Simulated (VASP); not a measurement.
# MnPt3 (Pm-3m) in VASP: further runs, part 2 of 2

VASP 6.6.1.

### 4 Single point, PBEsol, collinear spin, ferromagnetic start

This run uses another cell than the first one, of 14.52 Å³/atom.

The input, INCAR:

```
ALGO     = Normal         # electronic algorithm
EDIFF    = 1E-6           # SCF threshold, eV
ENCUT    = 520            # plane-wave cutoff, eV
GGA      = PS             # functional
ISIF     = 2              # what is computed and relaxed
ISMEAR   = 0              # smearing method
ISPIN    = 2              # spin polarisation
LASPH    = T              # aspherical terms in the spheres
LCHARG   = F              # write CHGCAR
LMAXMIX  = 4              # l up to which the mixer works
LORBIT   = 11             # projections on sites
LREAL    = F              # projectors in reciprocal space
LWAVE    = F              # write WAVECAR
MAGMOM   = 4.1 0.13 0.13 0.13 # initial moments
NBANDS   = 34             # bands
NELM     = 150            # most SCF steps
PREC     = Accurate       # precision mode
SIGMA    = 0.1            # smearing width, eV
```

The input, KPOINTS:

```
k-points
0
Gamma
  12 12 12
```

The input, POSCAR:

```
MnPt3
1.0
    3.8730712851      0.0000000000      0.0000000000
    0.0000000000      3.8730712851      0.0000000000
    0.0000000000      0.0000000000      3.8730712851
Mn Pt
1 3
Direct
    0.0000000000      0.0000000000      0.0000000000
    0.0000000000      0.5000000000      0.5000000000
    0.5000000000      0.0000000000      0.5000000000
    0.5000000000      0.5000000000      0.0000000000
```

Potentials or basis: VASP PAW PBE potentials, release 64 (Mn_pv, Pt).

On the command line:

```
$ cat potpaw_PBE.64/Mn_pv/POTCAR potpaw_PBE.64/Pt/POTCAR > POTCAR
$ mpirun -np 1 vasp_std > vasp.out
```

OUTCAR:

```text
EDIFF = 1E-6
   ENCUT = 520
   GGA = PS
   ISIF = 2
   ISMEAR = 0
   ISPIN = 2
   LASPH = T
   LORBIT = 11
   LREAL = F
   NELM = 150
   PREC = Accurate

 ion  position               nearest neighbor table
   1  0.000  0.000  0.000-   2 2.74   3 2.74   4 2.74   2 2.74   3 2.74   2 2.74   4 2.74   2 2.74
                             3 2.74   4 2.74   3 2.74   4 2.74
   2  0.000  0.500  0.500-   1 2.74   3 2.74   4 2.74   1 2.74   4 2.74   1 2.74   3 2.74   1 2.74
                             3 2.74   4 2.74   4 2.74   3 2.74
   3  0.500  0.000  0.500-   1 2.74   2 2.74   4 2.74   1 2.74   4 2.74   2 2.74   4 2.74   4 2.74
                             1 2.74   2 2.74   1 2.74   2 2.74
   4  0.500  0.500  0.000-   1 2.74   2 2.74   3 2.74   2 2.74   3 2.74   1 2.74   3 2.74   3 2.74
                             1 2.74   2 2.74   2 2.74   1 2.74

  LATTYP: Found a simple cubic cell.
 ALAT       =     3.8730712851

  Lattice vectors:

 A1 = (   3.8730712851,   0.0000000000,   0.0000000000)
 A2 = (   0.0000000000,   3.8730712851,   0.0000000000)
 A3 = (   0.0000000000,   0.0000000000,   3.8730712851)

Analysis of symmetry for initial positions (statically):
=====================================================================
 Subroutine PRICEL returns:
 Original cell was already a primitive cell.

 Routine SETGRP: Setting up the symmetry group for a
 simple cubic supercell.

 Subroutine GETGRP returns: Found 48 space group operations
 (whereof 48 operations were pure point group operations)
 out of a pool of 48 trial point group operations.

The static configuration has the point symmetry O_h .

Analysis of symmetry for dynamics (positions and initial velocities):
=====================================================================
 Subroutine PRICEL returns:
 Original cell was already a primitive cell.

 Routine SETGRP: Setting up the symmetry group for a
 simple cubic supercell.

 Subroutine GETGRP returns: Found 48 space group operations
 (whereof 48 operations were pure point group operations)
 out of a pool of 48 trial point group operations.

The dynamic configuration has the point symmetry O_h .

Analysis of structural, dynamic, and magnetic symmetry:
=====================================================================
 Subroutine PRICEL returns:
 Original cell was already a primitive cell.

 Routine SETGRP: Setting up the symmetry group for a
 simple cubic supercell.

 Subroutine GETGRP returns: Found 48 space group operations
 (whereof 48 operations were pure point group operations)
 out of a pool of 48 trial point group operations.

The overall configuration has the point symmetry O_h .

 Subroutine INISYM returns: Found 48 space group operations
 (whereof 48 operations are pure point group operations),
 and found     1 'primitive' translations

----------------------------------------------------------------------------------------

                                     Primitive cell

  volume of cell :      58.0987

  direct lattice vectors                    reciprocal lattice vectors
     3.873071285  0.000000000  0.000000000     0.258193027  0.000000000  0.000000000
     0.000000000  3.873071285  0.000000000     0.000000000  0.258193027  0.000000000
     0.000000000  0.000000000  3.873071285     0.000000000  0.000000000  0.258193027

  length of vectors
     3.873071285  3.873071285  3.873071285     0.258193027  0.258193027  0.258193027

  position of ions in fractional coordinates (direct lattice)
[... 88 lines left out ...]
   NFREE  =      0    steps in history (QN), initial steepest desc. (CG)
   ISIF   =      2    stress and relaxation
   ISYM   =      2    0-nonsym 1-usesym 2-fastsym
   POTIM  = 0.5000    time-step for ionic-motion
   TEBEG  =    0.0;   TEEND  =   0.0 temperature during run
   PSTRESS=    0.0 pullay stress
   NELECT =      43.0000    total number of electrons
   NUPDOWN=      -1.0000    fix difference up-down
   EMIN   =  10.00;   EMAX   =-10.00  energy-range for DOS
   EFERMI =   0.00;   METHOD = LEGACY
   ISMEAR =     0;   SIGMA  =   0.10  broadening in eV -4-tet -1-fermi 0-gaus
   EFERMI_NEDOS =   21; number of points for ismear=-14 and -15
   IALGO  =     38    algorithm
   IMIX   =      4    mixing-type and parameters
     AMIX     =   0.40;   BMIX     =  1.00
     AMIX_MAG =   1.60;   BMIX_MAG =  1.00
  volume/ion in A,a.u.               =      14.52        98.02
  Fermi-wavevector in a.u.,A,eV,Ry     =   1.480842  2.798386 29.836135  2.192894
  Thomas-Fermi vector in A             =   2.594826
   LORBIT       =     11    0 simple, 1 ext, 2 COOP (PROOUT), +10 PAW based schemes
   GGA     = PS    functional components
   LHFCALC =     F    Hartree Fock is set to
   AEXX    =    0.0000 exact exchange contribution
   IVDW    =     0    specifies the selected vdW correction
   LEPSILON=     F    determine dielectric tensor
   LRPA    =     F    only Hartree local field effects (RPA)
 spin polarized calculation
 Gauss-broadening in eV      SIGMA  =   0.10
  energy-cutoff  :      520.00
  volume of cell :       58.10
 maximum number of plane-waves:      1596
 NGX is ok and might be reduce to    30
   NGX = 15   NGY = 15   NGZ = 15

 number of electron      42.9999970 magnetization       4.1837735

 Free energy of the ion-electron system (eV)
  ---------------------------------------------------
  ext. energy  EPLUGINS =         0.00000000
  ---------------------------------------------------
  free energy    TOTEN  =       -31.86333865 eV

  energy without entropy =      -31.84819037  energy(sigma->0) =      -31.85576451

 E-fermi :  10.6157     XC(G=0): -13.4774

 val. band max:       10.6116299681   @ k =   0.4167   0.1667   0.1667
 cond. band min:      10.6219375964   @ k =   0.4167   0.1667   0.0833
 fundamental gap:      0.0103076283
 Fermi energy:        10.6157425653

 spin component 1

 k-point     1 :       0.0000    0.0000    0.0000
  band No.  band energies     occupation
      1     -38.9909      1.00000
      2     -38.9909      1.00000
      3     -38.9909      1.00000
      4       0.5920      1.00000
      5       3.4133      1.00000
      6       4.0521      1.00000
[... 853 lines left out ...]
     32      22.3388      0.00000
     33      23.9532      0.00000

 [... further k-points ...]

 spin component 2

 k-point     1 :       0.0000    0.0000    0.0000
  band No.  band energies     occupation
      1     -35.0691      1.00000
      2     -35.0691      1.00000
      3     -35.0691      1.00000
      4       0.7293      1.00000
      5       3.5523      1.00000
      6       4.4261      1.00000
[... 853 lines left out ...]
     32      22.7194      0.00000
     33      24.3753      0.00000

 [... further k-points ...]

 [bands above 33 left out]

------------------------ aborting loop because EDIFF is reached ----------------------------------------

  FORCE on cell =-STRESS in cart. coord.  units (eV):
  Direction    XX          YY          ZZ          XY          YZ          ZX
  --------------------------------------------------------------------------------------
  -------------------------------------------------------------------------------------
  Total       -0.0751834     -0.0751834     -0.0751834     -0.0000000     -0.0000000      0.0000000
  in kB       -2.0733196     -2.0733196     -2.0733196     -0.0000000     -0.0000000      0.0000000
  external PRESSURE =      -2.0733196 kB  Pullay stress =       0.0000000 kB

 VOLUME and BASIS-vectors are now :
 -----------------------------------------------------------------------------
  energy-cutoff  :      520.00
  volume of cell :       58.10
      direct lattice vectors                 reciprocal lattice vectors
     3.873071285  0.000000000  0.000000000     0.258193027  0.000000000  0.000000000
     0.000000000  3.873071285  0.000000000     0.000000000  0.258193027  0.000000000
     0.000000000  0.000000000  3.873071285     0.000000000  0.000000000  0.258193027

 POSITION                                       TOTAL-FORCE (eV/Angst)
 -----------------------------------------------------------------------------------
      0.00000      0.00000      0.00000         0.000000      0.000000      0.000000
      0.00000      1.93654      1.93654         0.000000      0.000000      0.000000
      1.93654      0.00000      1.93654         0.000000      0.000000      0.000000
      1.93654      1.93654      0.00000         0.000000      0.000000      0.000000
 -----------------------------------------------------------------------------------
    total drift:                                0.000000      0.000000     -0.000000

  FREE ENERGIE OF THE ION-ELECTRON SYSTEM (eV)
  ---------------------------------------------------
  free  energy   TOTEN  =       -31.8633386529 eV

  energy  without entropy=      -31.8481903692  energy(sigma->0) =      -31.85576451

 total charge

# of ion       s       p       d       tot
------------------------------------------
    1        0.299   6.260   4.967  11.526
    2        0.678   0.653   8.051   9.382
    3        0.678   0.653   8.051   9.382
    4        0.678   0.653   8.051   9.382
--------------------------------------------------
tot          2.334   8.219  29.119  39.672

 magnetization (x)

# of ion       s       p       d       tot
------------------------------------------
    1        0.016   0.031   3.646   3.693
    2       -0.019  -0.031   0.168   0.119
    3       -0.019  -0.031   0.168   0.119
    4       -0.019  -0.031   0.168   0.119
--------------------------------------------------
tot         -0.040  -0.061   4.150   4.048
```

Run time: 7.8 min. Hardware: 1 thread of Intel Xeon 8259CL, shared host; peak memory 0.36 GiB.

Results:

| Property | Result |
| --- | --- |
| Free energy | -31.8633 eV |
| Pressure | -0.2 GPa |
| Net moment | 4.18 μB per cell |
| Site moments | Mn +3.69; Pt +0.12 μB |
| Valence electrons inside the program's atomic spheres | Mn 11.53; Pt 9.38 |

Caveat: the PAW data sets were made with another functional, which shifts forces and pressure a little; spin-orbit coupling is left out, which moves the levels of the heavy elements.

### 5 Summary

| cell | gap on the mesh (eV) | pressure (GPa) | moment (μB) |
| --- | --- | --- | --- |
| a = 3.794 Å, 4 atoms | none | 18.0 | 4.13 |
| a = 3.834 Å, 4 atoms | none | 8.1 | 4.16 |
| a = 3.873 Å, 4 atoms | none | -0.2 | 4.18 |

Alike in all rows: task single point; level PBEsol; potentials or basis VASP PAW PBE potentials, release 64 (Mn_pv, Pt); spin collinear, ferromagnetic start; k mesh 12 × 12 × 12; cutoff (eV) 520; smearing gaussian 0.1 eV.

Caveats: the PAW data sets were made with another functional, which shifts forces and pressure a little; spin-orbit coupling is left out, which moves the levels of the heavy elements; the cell stands under pressure (at least some runs).

Total energies depend on the potentials used, so only differences within one code and one set of settings carry meaning.
